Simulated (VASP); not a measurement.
# MgPd (Cmmm) in VASP: further runs

The runs below take MgPd through single point, with PBEsol.

Everything below comes from runs of VASP 6.6.1. Logs are shortened: lines on timing, memory, paths and dates and some standing lists are left out, and cuts for length are marked.

## Step 1: The cell of the first run

It takes space group Cmmm (No. 65, orthorhombic). Conventional cell: a = 4.430 Å, b = 4.508 Å, c = 3.160 Å, α = 90.00°, β = 90.00°, γ = 90.00°. Mg (site symmetry mmm) has 8 Pd at 2.72 to 2.75 Å and 6 Mg at 3.16 Å within 3.6 Å. Within 3.6 Å of Pd (site symmetry mmm) lie 8 Mg at 2.72 to 2.75 Å and 6 Pd at 3.16 Å.

## Step 2: Single point, PBEsol (strain +0.0175 x Voigt [0, 0, 0, 1, 0, 0])

File INCAR:

```
SYSTEM = MgPd
ALGO = Fast ; EDIFF = 1E-6
ENCUT = 520 ; GGA = PS
ISIF = 2 ; ISMEAR = 0
LASPH = .True. ; LCHARG = .False.
LREAL = .False. ; LWAVE = .False.
NBANDS = 13 ; NELM = 60
PREC = Accurate ; SIGMA = 0.15
```

File KPOINTS:

```
k-points
0
Gamma
  16 16 16
  0 0 0
```

File POSCAR:

```
MgPd
1.0
    3.1600000000      0.0000000000      0.0000000000
    0.0000000000      3.1600000000      0.0276500000
    0.0000000000      0.0276500000      3.1600000000
Mg Pd
1 1
Direct
    0.0000000000      0.0000000000      0.0000000000
    0.5000000000      0.5000000000      0.5000000000
```

Potentials or basis: VASP PAW PBE potentials, release 64 (Mg, Pd).

Command:

```console
cat potpaw_PBE.64/Mg/POTCAR potpaw_PBE.64/Pd/POTCAR > POTCAR
mpirun -np 1 vasp_std > vasp.out
```

OUTCAR:

```text
SYSTEM = MgPd
   EDIFF = 1E-6
   ENCUT = 520
   GGA = PS
   ISIF = 2
   ISMEAR = 0
   LASPH = .True.
   LREAL = .False.
   NELM = 60
   PREC = Accurate

 ion  position               nearest neighbor table
   1  0.000  0.000  0.000-   2 2.72   2 2.72   2 2.72   2 2.72   2 2.75   2 2.75   2 2.75   2 2.75

   2  0.500  0.500  0.500-   1 2.72   1 2.72   1 2.72   1 2.72   1 2.75   1 2.75   1 2.75   1 2.75

  LATTYP: Found a base centered orthorhombic cell.
 ALAT       =     4.4298118521
 B/A-ratio  =     1.0176544767
 C/A-ratio  =     0.7133485813

  Lattice vectors:

 A1 = (   0.0000000000,  -0.0276500000,  -3.1600000000)
 A2 = (   0.0000000000,   3.1600000000,   0.0276500000)
 A3 = (   3.1600000000,   0.0000000000,   0.0000000000)

Analysis of symmetry for initial positions (statically):
=====================================================================
 Subroutine PRICEL returns:
 Original cell was already a primitive cell.

 Routine SETGRP: Setting up the symmetry group for a
 base centered orthorhombic supercell.

 Subroutine GETGRP returns: Found  8 space group operations
 (whereof  8 operations were pure point group operations)
 out of a pool of  8 trial point group operations.

The static configuration has the point symmetry D_2h.

Analysis of symmetry for dynamics (positions and initial velocities):
=====================================================================
 Subroutine PRICEL returns:
 Original cell was already a primitive cell.

 Routine SETGRP: Setting up the symmetry group for a
 base centered orthorhombic supercell.

 Subroutine GETGRP returns: Found  8 space group operations
 (whereof  8 operations were pure point group operations)
 out of a pool of  8 trial point group operations.

The dynamic configuration has the point symmetry D_2h.

 Subroutine INISYM returns: Found  8 space group operations
 (whereof  8 operations are pure point group operations),
 and found     1 'primitive' translations

----------------------------------------------------------------------------------------

                                     Primitive cell

  volume of cell :      31.5521

  direct lattice vectors                    reciprocal lattice vectors
     3.160000000  0.000000000  0.000000000     0.316455696  0.000000000  0.000000000
     0.000000000  3.160000000  0.027650000     0.000000000  0.316479927 -0.002769199
     0.000000000  0.027650000  3.160000000     0.000000000 -0.002769199  0.316479927

  length of vectors
     3.160000000  3.160120966  3.160120966     0.316455696  0.316492042  0.316492042

  position of ions in fractional coordinates (direct lattice)
[... 92 lines left out ...]
   EMIN   =  10.00;   EMAX   =-10.00  energy-range for DOS
   EFERMI =   0.00;   METHOD = LEGACY
   ISMEAR =     0;   SIGMA  =   0.15  broadening in eV -4-tet -1-fermi 0-gaus
   EFERMI_NEDOS =   21; number of points for ismear=-14 and -15
   IALGO  =     68    algorithm
   IMIX   =      4    mixing-type and parameters
     AMIX     =   0.40;   BMIX     =  1.00
     AMIX_MAG =   1.60;   BMIX_MAG =  1.00
  volume/ion in A,a.u.               =      15.78       106.46
  Fermi-wavevector in a.u.,A,eV,Ry     =   1.186113  2.241428 19.141534  1.406863
  Thomas-Fermi vector in A             =   2.322292
   LORBIT       =      0    0 simple, 1 ext, 2 COOP (PROOUT), +10 PAW based schemes
   GGA     = PS    functional components
   LHFCALC =     F    Hartree Fock is set to
   AEXX    =    0.0000 exact exchange contribution
   IVDW    =     0    specifies the selected vdW correction
   LEPSILON=     F    determine dielectric tensor
   LRPA    =     F    only Hartree local field effects (RPA)
 non-spin polarized calculation
 RMM-DIIS sequential band-by-band and
 Gauss-broadening in eV      SIGMA  =   0.15
  energy-cutoff  :      520.00
  volume of cell :       31.55
 maximum number of plane-waves:       878
 NGX is ok and might be reduce to    24
   NGX = 11   NGY = 11   NGZ = 11

 number of electron      12.0000001 magnetization

 Free energy of the ion-electron system (eV)
  ---------------------------------------------------
  ext. energy  EPLUGINS =         0.00000000
  ---------------------------------------------------
  free energy    TOTEN  =        -9.09043039 eV

  energy without entropy =       -9.08169801  energy(sigma->0) =       -9.08606420

 E-fermi :   6.6847     XC(G=0): -11.3438

 val. band max:        6.6773861384   @ k =   0.5000  -0.2500   0.2500
 cond. band min:       6.6858672525   @ k =   0.4375   0.1250   0.0000
 fundamental gap:      0.0084811141
 Fermi energy:         6.6847472807

 k-point     1 :       0.0000    0.0000    0.0000
  band No.  band energies     occupation
      1      -0.9843      2.00000
      2       2.6197      2.00000
      3       2.6213      2.00000
      4       4.5907      2.00000
      5       4.6131      2.00000
      6       4.6381      2.00000
      7      13.6733      0.00000
      8      13.6924      0.00000
      9      13.7182      0.00000
     10      16.4855      0.00000
     11      16.4864      0.00000
     12      21.0893      0.00000
     13      25.9215      0.00000
[... 354 lines left out ...]
  band No.  band energies     occupation
      1       0.7260      2.00000
      2       2.9332      2.00000
      3       3.1575      2.00000
      4       4.0054      2.00000
      5       4.0869      2.00000
      6       4.5603      2.00000
      7       8.4517      0.00000
      8      13.5157      0.00000
      9      15.9640      0.00000
     10      16.2778      0.00000
     11      20.1433      0.00000
     12      20.9695      0.00000
     13      21.8847      0.00000

 [... further k-points ...]

------------------------ aborting loop because EDIFF is reached ----------------------------------------

  FORCE on cell =-STRESS in cart. coord.  units (eV):
  Direction    XX          YY          ZZ          XY          YZ          ZX
  --------------------------------------------------------------------------------------
  -------------------------------------------------------------------------------------
  Total       -0.3225302     -0.3298925     -0.3298925      0.0000000     -0.2232545      0.0000000
  in kB      -16.3777031    -16.7515535    -16.7515535      0.0000000    -11.3365988      0.0000000
  external PRESSURE =     -16.6269367 kB  Pullay stress =       0.0000000 kB

 VOLUME and BASIS-vectors are now :
 -----------------------------------------------------------------------------
  energy-cutoff  :      520.00
  volume of cell :       31.55
      direct lattice vectors                 reciprocal lattice vectors
     3.160000000  0.000000000  0.000000000     0.316455696  0.000000000  0.000000000
     0.000000000  3.160000000  0.027650000     0.000000000  0.316479927 -0.002769199
     0.000000000  0.027650000  3.160000000     0.000000000 -0.002769199  0.316479927

 POSITION                                       TOTAL-FORCE (eV/Angst)
 -----------------------------------------------------------------------------------
      0.00000      0.00000      0.00000         0.000000     -0.000000     -0.000000
      1.58000      1.59383      1.59383         0.000000      0.000000      0.000000
 -----------------------------------------------------------------------------------
    total drift:                                0.000000     -0.000000     -0.000000

  FREE ENERGIE OF THE ION-ELECTRON SYSTEM (eV)
  ---------------------------------------------------
  free  energy   TOTEN  =        -9.0904303860 eV

  energy  without entropy=       -9.0816980052  energy(sigma->0) =       -9.08606420
```

OSZICAR:

```text
N       E                     dE             d eps       ncg     rms          rms(c)
DAV:   1     0.427983832049E+02    0.42798E+02   -0.58107E+03 18514   0.819E+02
DAV:   2    -0.846058503145E+01   -0.51259E+02   -0.47401E+02 19957   0.161E+02
DAV:   3    -0.938577584716E+01   -0.92519E+00   -0.92285E+00 20735   0.221E+01
DAV:   4    -0.939026581314E+01   -0.44900E-02   -0.44897E-02 19417   0.168E+00
DAV:   5    -0.939033355752E+01   -0.67744E-04   -0.67744E-04 21010   0.214E-01    0.492E+00
RMM:   6    -0.917251010918E+01    0.21782E+00   -0.86267E-01 17097   0.716E+00    0.141E+00
RMM:   7    -0.910664510641E+01    0.65865E-01   -0.85235E-02 17143   0.213E+00    0.871E-01
RMM:   8    -0.909072085453E+01    0.15924E-01   -0.86193E-03 17283   0.661E-01    0.114E-01
RMM:   9    -0.909043466391E+01    0.28619E-03   -0.90397E-04 18612   0.264E-01    0.588E-02
RMM:  10    -0.909042911651E+01    0.55474E-05   -0.11464E-04 19941   0.733E-02    0.134E-02
RMM:  11    -0.909043042698E+01   -0.13105E-05   -0.30514E-05 20679   0.343E-02    0.116E-02
RMM:  12    -0.909043038603E+01    0.40952E-07   -0.59483E-06 18895   0.143E-02
   1 F= -.90904304E+01 E0= -.90860642E+01  d E =-.873238E-02
```

Wall time 1.8 min (1 thread of Intel Xeon Platinum 8488C (Sapphire Rapids), shared host); peak memory 0.4 GiB.

Results:

```yaml
Free_energy: -9.0904 eV
Pressure: -1.7 GPa
Band_gap_on_the_k_mesh: zero (bands 6 and 7 overlap by 3.58 eV)
```

Stress tensor (GPa, compression positive):
```
-1.64  0.00  0.00
 0.00 -1.68 -1.13
 0.00 -1.13 -1.68
```

Caveat: the cell differs from its parent crystal (strain +0.0175 x Voigt [0, 0, 0, 1, 0, 0]); the PAW data sets were made with another functional, which shifts forces and pressure a little.

## Step 3: Single point, PBEsol (strain +0.0125 x Voigt [0, 0, 0, 1, 0, 0])

File INCAR:

```
SYSTEM = MgPd
ALGO = Fast
EDIFF = 1E-6
ENCUT = 520
GGA = PS
ISIF = 2
ISMEAR = 0
LASPH = .True.
LCHARG = .False.
LREAL = .False.
LWAVE = .False.
NBANDS = 13
NELM = 100
PREC = Accurate
SIGMA = 0.15
```

KPOINTS is that of step 2.

File POSCAR:

```
MgPd
1.0
    3.1600000000      0.0000000000      0.0000000000
    0.0000000000      3.1600000000      0.0197500000
    0.0000000000      0.0197500000      3.1600000000
Mg Pd
1 1
Direct
    0.0000000000      0.0000000000      0.0000000000
    0.5000000000      0.5000000000      0.5000000000
```

Potentials or basis: VASP PAW PBE potentials, release 64 (Mg, Pd).

Command:

```console
cat potpaw_PBE.64/Mg/POTCAR potpaw_PBE.64/Pd/POTCAR > POTCAR
mpirun -np 1 vasp_std > vasp.out
```

It took 2.1 min on 1 thread of Intel Xeon Platinum 8488C (Sapphire Rapids), shared host; peak memory 0.4 GiB.

It converged, with:

| Item | Value |
| --- | --- |
| Free energy | -9.0914 eV |
| Pressure | -1.7 GPa |
| Band gap on the k mesh | zero (bands 6 and 7 overlap by 3.61 eV) |

Stress tensor (GPa, compression positive):
```
-1.67  0.00  0.00
 0.00 -1.68 -0.81
 0.00 -0.81 -1.68
```

Levels at points of the mesh, in eV from the Fermi level:
| k point | band 4 | band 5 | band 6 | band 7 | band 8 | band 9 |
| --- | --- | --- | --- | --- | --- | --- |
| (0.00, 0.00, 0.00) | -2.09 | -2.07 | -2.05 | 6.99 | 7.01 | 7.03 |
| (0.50, 0.00, 0.00) | -2.86 | -2.82 | -1.97 | -0.32 | 8.49 | 10.34 |
| (0.00, 0.50, 0.00) | -2.84 | -2.84 | -1.97 | -0.32 | 8.48 | 10.34 |
| (0.50, 0.50, 0.00) | -2.72 | -1.37 | -0.29 | -0.29 | 2.60 | 5.19 |
| (0.00, 0.50, 0.50) | -2.71 | -1.37 | -0.37 | -0.21 | 2.60 | 5.20 |
| (0.50, 0.50, 0.50) | -1.32 | -1.32 | 3.30 | 3.37 | 3.46 | 6.32 |

Caveat: the cell differs from its parent crystal (strain +0.0125 x Voigt [0, 0, 0, 1, 0, 0]); the PAW data sets were made with another functional, which shifts forces and pressure a little.

## Step 4: Single point, PBEsol (strain +0.0075 x Voigt [0, 0, 0, 1, 0, 0])

File INCAR:

```
  PREC = Accurate
  ENCUT = 520
  EDIFF = 1E-6
  ISMEAR = 0
  SIGMA = 0.15
  LREAL = F
  LASPH = T
  NELM = 100
  ALGO = Fast
  ISIF = 2
  LWAVE = F
  LCHARG = F
  GGA = PS
  NBANDS = 13
```

File KPOINTS:

```
regular mesh
0
Gamma
  16 16 16
```

File POSCAR:

```
MgPd
1.0
    3.1600000000      0.0000000000      0.0000000000
    0.0000000000      3.1600000000      0.0118500000
    0.0000000000      0.0118500000      3.1600000000
Mg Pd
1 1
Direct
    0.0000000000      0.0000000000      0.0000000000
    0.5000000000      0.5000000000      0.5000000000
```

Command:

```console
cat potpaw_PBE.64/Mg/POTCAR potpaw_PBE.64/Pd/POTCAR > POTCAR
mpirun -np 1 vasp_std > vasp.out
```

Run time: 96 s. Hardware: 1 thread of Intel Xeon Platinum 8488C (Sapphire Rapids), shared host; peak memory 0.39 GiB.

It converged, with:

* Free energy: -9.0920 eV
* Pressure: -1.7 GPa
* Band gap on the k mesh: zero (bands 6 and 7 overlap by 3.64 eV)

Stress tensor (GPa, compression positive):
```
-1.69  0.00  0.00
 0.00 -1.69 -0.49
 0.00 -0.49 -1.69
```

Levels at points of the mesh, in eV from the Fermi level:
```tsv
k point	band 2	band 3	band 4	band 5	band 6	band 7	band 8	band 9	band 10	band 11
(0.00, 0.00, 0.00)	-4.06	-4.06	-2.08	-2.07	-2.06	7.00	7.01	7.02	9.80	9.80
(0.50, 0.00, 0.00)	-3.70	-3.46	-2.85	-2.82	-1.97	-0.32	8.49	10.34	10.34	13.14
(0.00, 0.50, 0.00)	-3.70	-3.46	-2.84	-2.84	-1.97	-0.32	8.48	10.34	10.34	13.15
(0.50, 0.50, 0.00)	-3.74	-2.72	-2.72	-1.37	-0.29	-0.29	2.60	5.19	13.23	14.06
(0.00, 0.50, 0.50)	-3.74	-2.72	-2.71	-1.37	-0.34	-0.24	2.60	5.19	13.24	14.02
(0.50, 0.50, 0.50)	-4.24	-4.23	-1.32	-1.32	3.33	3.38	3.43	6.32	7.06	7.10
```

Caveat: the cell differs from its parent crystal (strain +0.0075 x Voigt [0, 0, 0, 1, 0, 0]); the PAW data sets were made with another functional, which shifts forces and pressure a little.

## Step 5: Overview

```tsv
cell	gap on the mesh (eV)	pressure (GPa)
a = 3.160 Å, angles 89.0, 90.0, 90.0°, 2 atoms	none	-1.7
a = 3.160 Å, angles 89.3, 90.0, 90.0°, 2 atoms	none	-1.7
a = 3.160 Å, angles 89.6, 90.0, 90.0°, 2 atoms	none	-1.7
```

Alike in all rows: task single point; level PBEsol; potentials or basis VASP PAW PBE potentials, release 64 (Mg, Pd); no spin polarisation; k mesh 16 × 16 × 16; cutoff (eV) 520; smearing gaussian 0.15 eV.

Caveats: the PAW data sets were made with another functional, which shifts forces and pressure a little.

Absolute energies hang on the potentials; compare differences alone.
